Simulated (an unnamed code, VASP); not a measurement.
**Te2Pd (Merenskyite) in two plane-wave programs**

Wanted: the spread between two codes on one cell, functional and k mesh.

Calculated with the unnamed code; plane waves, with VASP 6.6.1 beside it; single point at PBEsol.

The database entry behind the starting cell has ideal inner coordinates that were not refined, so it need not match the best structure at ambient conditions.

## (1) The structure

Symmetry: P-3m1, No. 164, trigonal system. Conventional cell: a = 4.037 Å, b = 4.037 Å, c = 5.126 Å, α = 90.00°, β = 90.00°, γ = 120.00°. Te has 3 Pd at 2.66 Å nearest. Nearest to Pd lie 6 Te at 2.66 Å. Farther neighbours and most contacts between anions are not listed.

Structure file:

```xyz
3
Lattice="4.0365 0.0000 0.0000 -2.0183 3.4957 0.0000 0.0000 0.0000 5.1262" Properties=species:S:1:pos:R:3 pbc="T T T"
Te    2.0183    1.1652    3.8446
Te    0.0000    2.3305    1.2815
Pd    0.0000    0.0000    0.0000
```

## (2) VASP: single point, PBEsol

A single point gives forces, pressure and levels at one fixed geometry, so differences don't come from the geometry; what else differs is listed under the comparison.

Lines of VASP's logs that name or quote its potential files are left out.

INCAR reads:

```
SYSTEM = Te2Pd
PREC = Accurate
ENCUT = 400
EDIFF = 1E-05
NELM = 100
ISMEAR = 0
SIGMA = 0.05
LREAL = .FALSE.
ALGO = Normal
GGA = PS
NBANDS = 17
LORBIT = 11
LWAVE = .FALSE.
LCHARG = .FALSE.
KPAR = 4
```

POSCAR reads:

```
Te2Pd
1.0
    4.0365000000      0.0000000000      0.0000000000
   -2.0182500000      3.4957115424      0.0000000000
    0.0000000000      0.0000000000      5.1262000000
Te Pd
2 1
Direct
    0.6666666667      0.3333333333      0.7500000000
    0.3333333333      0.6666666667      0.2500000000
    0.0000000000      0.0000000000      0.0000000000
```

KPOINTS reads:

```
Automatic mesh
0
Gamma
10 10 6
0 0 0
```

PAW data sets: Te and Pd (PBE family, release 64).

Started as:

```sh
> mpirun -np 4 vasp_std
```

Numbers of over 12 decimals in the logs are rounded to 6 here.

What it wrote:

```text
[banner, memory and clock lines left out]
running    4 mpi-ranks, on    1 nodes
 distrk:  each k-point on    1 cores,    4 groups
 distr:  one band on    1 cores,    1 groups

 POSCAR found type information on POSCAR TePd
 POSCAR found :  2 types and       3 ions
|                                                                             |
|               ----> ADVICE to this user running VASP <----                  |
|                                                                             |
|     You enforced a specific xc type in the INCAR file but a different       |
|     [... a line on the potential file left out ...]
|     I HOPE YOU KNOW WHAT YOU ARE DOING!                                     |
|                                                                             |

 LDA part: xc-table for (Slater+PW92), standard interpolation
 POSCAR, INCAR and KPOINTS ok, starting setup
 FFT: planning ... GRIDC
 FFT: planning ... GRID_SOFT
 FFT: planning ... GRID
 WAVECAR not read
 entering main loop
       N       E                     dE             d eps       ncg     rms          rms(c)
DAV:   1     0.885591449945E+02    0.88559E+02   -0.78979E+03  2464   0.883E+02
DAV:   2    -0.108784927439E+02   -0.99438E+02   -0.96961E+02  3078   0.188E+02
DAV:   3    -0.143617213970E+02   -0.34832E+01   -0.34554E+01  2852   0.368E+01
DAV:   4    -0.144119753140E+02   -0.50254E-01   -0.50231E-01  3445   0.467E+00
DAV:   5    -0.144126804719E+02   -0.70516E-03   -0.70515E-03  3033   0.451E-01    0.127E+01
DAV:   6    -0.142182129161E+02    0.19447E+00   -0.21564E+00  2538   0.147E+01    0.810E+00
DAV:   7    -0.141058052370E+02    0.11241E+00   -0.74146E-01  2512   0.100E+01    0.392E+00
DAV:   8    -0.140634801118E+02    0.42325E-01   -0.12667E-01  2684   0.351E+00    0.854E-01
DAV:   9    -0.140626933799E+02    0.78673E-03   -0.67119E-03  2838   0.635E-01    0.480E-01
DAV:  10    -0.140625028191E+02    0.19056E-03   -0.12038E-03  2755   0.228E-01    0.765E-02
DAV:  11    -0.140624780394E+02    0.24780E-04   -0.19662E-04  2776   0.956E-02    0.285E-02
DAV:  12    -0.140624783756E+02   -0.33624E-06   -0.10294E-05  1467   0.222E-02
   1 F= -.14062478E+02 E0= -.14061214E+02  d E =-.252924E-02
```

From OUTCAR (step 2):

```text
ion  position               nearest neighbor table
   1  0.667  0.333  0.750-   3 2.66   3 2.66   3 2.66   2 3.46   2 3.46   2 3.46   2 3.46   2 3.46
                             2 3.46
   2  0.333  0.667  0.250-   3 2.66   3 2.66   3 2.66   1 3.46   1 3.46   1 3.46   1 3.46   1 3.46
                             1 3.46
   3  0.000  0.000  0.000-   1 2.66   2 2.66   1 2.66   2 2.66   1 2.66   2 2.66

  LATTYP: Found a hexagonal cell.
 ALAT       =     4.0365000000
 C/A-ratio  =     1.2699616004

 Subroutine GETGRP returns: Found 12 space group operations
 (whereof 12 operations were pure point group operations)

The static configuration has the point symmetry D_3d.

 Found     72 irreducible k-points:

   k-points           NKPTS =     72   k-points in BZ     NKDIM =     72   number of bands    NBANDS=     17

   dimension x,y,z NGX =    28 NGY =   28 NGZ =   36
   dimension x,y,z NGXF=    56 NGYF=   56 NGZF=   72

   ENCUT  =  400.0 eV  29.40 Ry    5.42 a.u.   6.58  6.58  8.36*2*pi/ulx,y,z

   NELECT =      22.0000    total number of electrons

 k-points in reciprocal lattice and weights: Automatic mesh
   0.00000000  0.00000000  0.00000000       0.002
   0.10000000  0.00000000  0.00000000       0.010
   0.20000000  0.00000000  0.00000000       0.010
   0.30000000  0.00000000  0.00000000       0.010
   0.40000000  0.00000000  0.00000000       0.010
   0.50000000 -0.00000000  0.00000000       0.005
   0.10000000  0.10000000  0.00000000       0.010
   0.20000000  0.10000000  0.00000000       0.020
   0.30000000  0.10000000  0.00000000       0.020
[...]
0.40000000  0.20000000  0.50000000       0.010
   0.30000000  0.30000000  0.50000000       0.010

 average (electrostatic) potential at core
       1 -86.4838       2 -86.4838       3 -73.0961

 E-fermi :   8.3003

 k-point     1 :       0.0000    0.0000    0.0000
  band No.  band energies     occupation
    ...
      6       4.6428      2.00000
      7       4.6428      2.00000
      8       5.9269      2.00000
      9       8.1194      2.00000
     10       8.1194      2.00000
     11       9.1700      0.00000
     12       9.1700      0.00000
     13      10.0724      0.00000
     14      11.2449      0.00000
     15      13.4683      0.00000
    ...

 k-point     2 :       0.1000    0.0000    0.0000
  band No.  band energies     occupation
    ...
      6       4.5753      2.00000
      7       4.6025      2.00000
      8       5.8622      2.00000
      9       7.3011      2.00000
     10       7.6807      2.00000
     11       8.8505      0.00000
     12       9.5219      0.00000
     13      10.0646      0.00000
     14      11.9361      0.00000
     15      13.8403      0.00000
    ...

 k-point     3 :       0.2000    0.0000    0.0000
  band No.  band energies     occupation
    ...
      7       4.5129      2.00000
      8       5.5671      2.00000
      9       6.2636      2.00000
     10       6.9357      2.00000
     11       8.0547      2.00000
     12       9.8870      0.00000
     13      10.0207      0.00000
     14      12.4253      0.00000
     15      14.0842      0.00000
     16      15.2026      0.00000
    ...

  Total        1.1535384      1.1535384      0.8996226      0.0000000      0.0000000      0.0000000
  in kB       25.5509213     25.5509213     19.9266746      0.0000000      0.0000000      0.0000000
  external PRESSURE =      23.6761724 kB  Pullay stress =       0.0000000 kB

  energy-cutoff  :      400.00
  volume of cell :       72.33
      direct lattice vectors                 reciprocal lattice vectors
     4.036500000  0.000000000  0.000000000     0.247739378  0.143032397  0.000000000
    -2.018250000  3.495711542  0.000000000     0.000000000  0.286064793  0.000000000
     0.000000000  0.000000000  5.126200000     0.000000000  0.000000000  0.195076275

 POSITION                                       TOTAL-FORCE (eV/Angst)
 -----------------------------------------------------------------------------------
      2.01825      1.16524      3.84465         0.000000      0.000000     -0.702228
     -0.00000      2.33047      1.28155         0.000000     -0.000000      0.702228
      0.00000      0.00000      0.00000        -0.000000      0.000000      0.000000
 -----------------------------------------------------------------------------------
    total drift:                               -0.000000     -0.000000     -0.000000

  FREE ENERGIE OF THE ION-ELECTRON SYSTEM (eV)
  ---------------------------------------------------
  free  energy   TOTEN  =       -14.0624783756 eV

  energy  without entropy=      -14.0599491329  energy(sigma->0) =      -14.06121375

 total charge
# of ion       s       p       d       tot
------------------------------------------
    1        1.405   1.857   0.064   3.327
    2        1.405   1.857   0.064   3.327
    3        0.495   0.632   8.536   9.662
--------------------------------------------------
tot          3.305   4.346   8.665  16.316

[... 3 further parts left out ...]
```

The run ends at a pressure of 2.37 GPa, with forces up to 0.70 eV/Å.

## (3) the unnamed code: single point, PBEsol

The unnamed code runs on its default PAW (the set named soft_2) files.

The same cell, functional, mesh and smearing now go to the unnamed code, which takes its cutoff from its data sets.

input.yaml reads:

```yaml
crystal:
  lattice:
    - [4.0365, 0.0, 0.0]
    - [-2.01825, 3.4957115424, 0.0]
    - [0.0, 0.0, 5.1262]
  atoms:
    - { symbol: Te, position: [0.6666666667, 0.3333333333, 0.75] }
    - { symbol: Te, position: [0.3333333333, 0.6666666667, 0.25] }
    - { symbol: Pd, position: [0.0, 0.0, 0.0] }
hamiltonian:
  xc: pbesol
  pseudopotentials: { kind: paw }
kpoints:
  mp_grid: { grid: [10, 10, 6] }
scf:
  occupations: { method: gaussian, width: 0.05 }
  n_extra_bands: 4
output:
  forces: true
  stress: true
  eigenvalues: true
  write_density: true
  write_potential: true
  elf: true
  volumetric_format: npy
```

Started as:

```sh
> dft run input.yaml --threads 2 --pin off --max-ram 4608MiB --backend cpu --events-out ev --progress --plain --runs-dir out
```

What it wrote:

```text
scf.n_extra_bands = 4 over 25 filled bands (N_el = 50.0): the run solves 29 bands
Engine: dft, aarch64-unknown-linux-gnu
Pseudopotentials: kind: paw
Pseudopotential: Te, paw, valence charge 16, recommended cutoff 420 eV (normal), Te.paw
Pseudopotential: Pd, paw, valence charge 18, recommended cutoff 420 eV (normal), Pd.paw
Functional definition: PBEsol
  exchange = pbesol_x
  correlation = pbesol_c
Crystal: 3 atoms, lattice volume = 72.333 Å³
Basis set: ecut = 420 eV, 1409 PW (Γ), exchange–correlation on 54×54×72 points (8 copies of the dense FFT grid, shifted against one another)
Bands: 29, of which v1, the nominal top of the filled ones, is band 25 counted from 1 (24 counted from 0)
Symmetry: 12 space group operations
Space group: P-3m1 (ITA 164), of the structure as read, at distance tolerance 4.2e-5 Å
k-points: 72 of 600
Non-local potential: Te, projectors of the file, l = 0: 2, l = 1: 2, l = 2: 2, l = 3: 2
Non-local potential: Pd, projectors of the file, l = 0: 2, l = 1: 2, l = 2: 2, l = 3: 1
PAW form: soft (Blöchl's): semilocal exchange-correlation on the pseudo side does not see the compensation charge
PAW frozen core: Te, regenerated for the run's functional, and the local potential with it (the file was generated under x = pbe(κ = 0.804, μ = 0.219515), c = pbe(β = 0.066725))
PAW frozen core: Pd, regenerated for the run's functional, and the local potential with it (the file was generated under x = pbe(κ = 0.804, μ = 0.219515), c = pbe(β = 0.066725))
PAW one-centre angular grid: Te, 590 points (default); XC on 64 Gauss nodes
PAW one-centre angular grid: Pd, 590 points (default); XC on 64 Gauss nodes
Initial density: superposition of atomic densities (neutral atoms: chi_scale 0, normalization atom), corrected by the library's trained network
Initial wavefunctions: pseudopotential atomic-orbital guess
Functional: x = pbesol(κ = 0.804, μ = 0.123457), c = pbesol(β = 0.046)
SCF iter   1: F=—  HF=-20710.725219 eV  |F-HF|=—  |Δ(HF+E_count)|=         —  Δρ=8.07e-3  dr2=6.13e-2  ethr=1.77e-3  ⟨swp⟩=6.2  Hψ=9021  notcnv=0
preconditioner: auto → LDOS  [metal: Δε(μ)=0.032 eV  Ē_g=8.192 eV  σ=0.050 eV  W_gap=0.35  n_scr=22 (ndim 8)  ℏωp=20.5 eV  f_vac=0.014  D(μ)=1.44/eV (n_scr^D=8)  β→1.0]
SCF iter   2: F=—  HF=-20710.719481 eV  |F-HF|=—  |Δ(HF+E_count)|=   5.74e-3  Δρ=4.89e-3  dr2=1.42e-2  ethr=1.23e-4  ⟨swp⟩=2.0  Hψ=4670  notcnv=0  defer=7
SCF iter   3: F=—  HF=-20710.715771 eV  |F-HF|=—  |Δ(HF+E_count)|=   3.71e-3  Δρ=9.96e-4  dr2=7.25e-4  ethr=2.84e-5  ⟨swp⟩=2.0  Hψ=4079  notcnv=0  defer=7
SCF iter   4: F=—  HF=-20710.715659 eV  |F-HF|=—  |Δ(HF+E_count)|=   1.11e-4  Δρ=1.77e-4  dr2=3.55e-5  ethr=1.45e-6  ⟨swp⟩=3.0  Hψ=4092  notcnv=0  defer=7
SCF iter   5: F=—  HF=-20710.715656 eV  |F-HF|=—  |Δ(HF+E_count)|=   2.83e-6  Δρ=5.19e-5  dr2=1.70e-6  ethr=7.10e-8  ⟨swp⟩=2.0  Hψ=3592  notcnv=0  defer=7
SCF iter   6: F=-20710.715657 eV  HF=-20710.715657 eV  |F-HF|=6.66e-9  |Δ(HF+E_count)|=   6.63e-7  Δρ=1.10e-5  dr2=7.78e-8  ethr=2.00e-10  ⟨swp⟩=8.8  Hψ=15250  notcnv=0
SCF 1 converged in 6 iterations: F = -20710.715657 eV  dr2 = 7.78e-8
  greatest PAW one-centre occupation: 0.999 electrons in one spin orbital (limit 2), on the Pd atom at site 2 (counted from 0), in its partial waves of l = 0
SCF converged after 6 iterations
Free energy (F): -20710.715657 eV
Harris-Foulkes:  -20710.715657 eV  (|F-HF|=6.66e-9)
Internal energy: -20710.713295 eV  (E = F + TS)
E sigma→0 (E₀):  -20710.714476 eV
Entropy (-TS):   -0.002362 eV (-0.787 meV/atom)
Fermi energy:    12.975946 eV
--- Per-component energies (eV) ---
  E_band       = -685.852716
  E_kinetic    = 878.364673
  E_local      = -4855.688335  (includes V_loc(G=0)·N_el)
  E_nonlocal   = -397.161799
  E_hartree    = 2600.639001
  E_xc         = -416.470884
  E_vxc        = -422.256937  (∫ρ·V_xc dr)
  E_paw        = -12854.466858  (= ΣΔE_a)
  E_vpaw       = -1090.396673  (= ΣTr[D̂ρ^β])
  E_aug_tail   = -0.000129  (compensation charges beyond the density's cutoff)
  E_ewald      = -5666.981118
  E_core_change = 1.052154  (= ΣΔE_core)
  E_smearing   = -0.002362  (= −TS)
  E_closure    = -0.000000  (closes the sum)
  Σ components = -20710.715657   (vs F -20710.715657, Δ=0.00e0)
--- Forces (eV/Å), atoms counted from 1 ---
  atom   1  Te    -0.00000000     0.00000000    -0.69084358
  atom   2  Te     0.00000000    -0.00000000     0.69084358
  atom   3  Pd    -0.00000000    -0.00000000     0.00000000
  max |Σ_I F_I| component: 6.31e-30 eV/Å
--- Stress (GPa, compression-positive) ---
        2.663369      -0.000000      -0.000000
       -0.000000       2.663369       0.000000
       -0.000000       0.000000       2.073616
  P = ⅓ Tr σ = 2.4668 GPa (24.668 kbar)
--- Band table (eV; the first three rows and the last of 72) ---
  k-point 0: bands = [... 21 lower, 10.5954, 12.7917, 12.7917, 13.8433, 13.8433, 14.7527, 15.9227, 18.1412]
  k-point 1: bands = [... 21 lower, 10.6361, 12.5762, 12.5762, 14.1337, 14.1337, 14.1396, 16.1407, 18.5231]
  k-point 2: bands = [... 21 lower, 10.8020, 12.2741, 12.2741, 12.9183, 14.6192, 14.6192, 16.8523, 18.5580]
  k-point 71: bands = [... 21 lower, 9.5536, 9.5637, 10.2119, 10.3942, 15.3399, 15.3635, 19.7416, 19.7600]
```

Run time: 9.4 s. Hardware: 2 threads of Arm Neoverse N1, shared host; peak memory 0.42 GiB; 18 s of CPU time.

The run ends at a pressure of 2.47 GPa, with forces up to 0.69 eV/Å.

## (4) Differences

Known differences besides the potentials themselves: the data sets hold 50 valence electrons in the unnamed code (default PAW (the set named soft_2) files) and 22 in VASP; the cutoff is 420 eV in the unnamed code and 400 eV in VASP; the unnamed code makes its cores anew for this functional, VASP keeps those of its PBE data sets; VASP leaves aspherical gradient terms in its spheres out (LASPH is not set), the unnamed code keeps them. Total energies have different zeros and are not compared.

Compared:

```tsv
quantity	unnamed code	VASP	difference
pressure (GPa)	2.47	2.37	+0.10
```

Forces (eV/Å; atoms numbered as in POSCAR):

```tsv
atom	unnamed code x, y, z	VASP x, y, z
Te1	0.000, 0.000, -0.691	0.000, 0.000, -0.702
Te2	0.000, 0.000, 0.691	0.000, 0.000, 0.702
Pd3	0.000, 0.000, 0.000	0.000, 0.000, 0.000
```

The forces differ by 5.4 meV/Å r.m.s., which is 1.6 % of the r.m.s. force of 0.33 eV/Å (both taken over all components). The unnamed code's pressure holds a Pulay correction of 0.04 GPa; VASP's holds none.

## (5) Outcome

```json
{
 "r.m.s. force difference (single point, PBEsol)": "1.6 % of the r.m.s. force"
}
```

What this shows: The r.m.s. force difference is 1.6 % of the r.m.s. force (single point, PBEsol), within the 3 % picked in this series as the mark of a large difference. How closely two codes agree says nothing of how well the functional describes the real material.

[Lines on the potential files, build, host, timing and source positions are cut from VASP's logs without a mark.]

[Logs are printed without paths, hosts, clocks, repeated set-up lines and the standing remarks that a program may print on its own settings, such as how far it seeks lower states.]

[Hosts, paths, dates, database ids (printed as entryN), source tags and the programs' standing remarks are cut or masked in the printed files.]
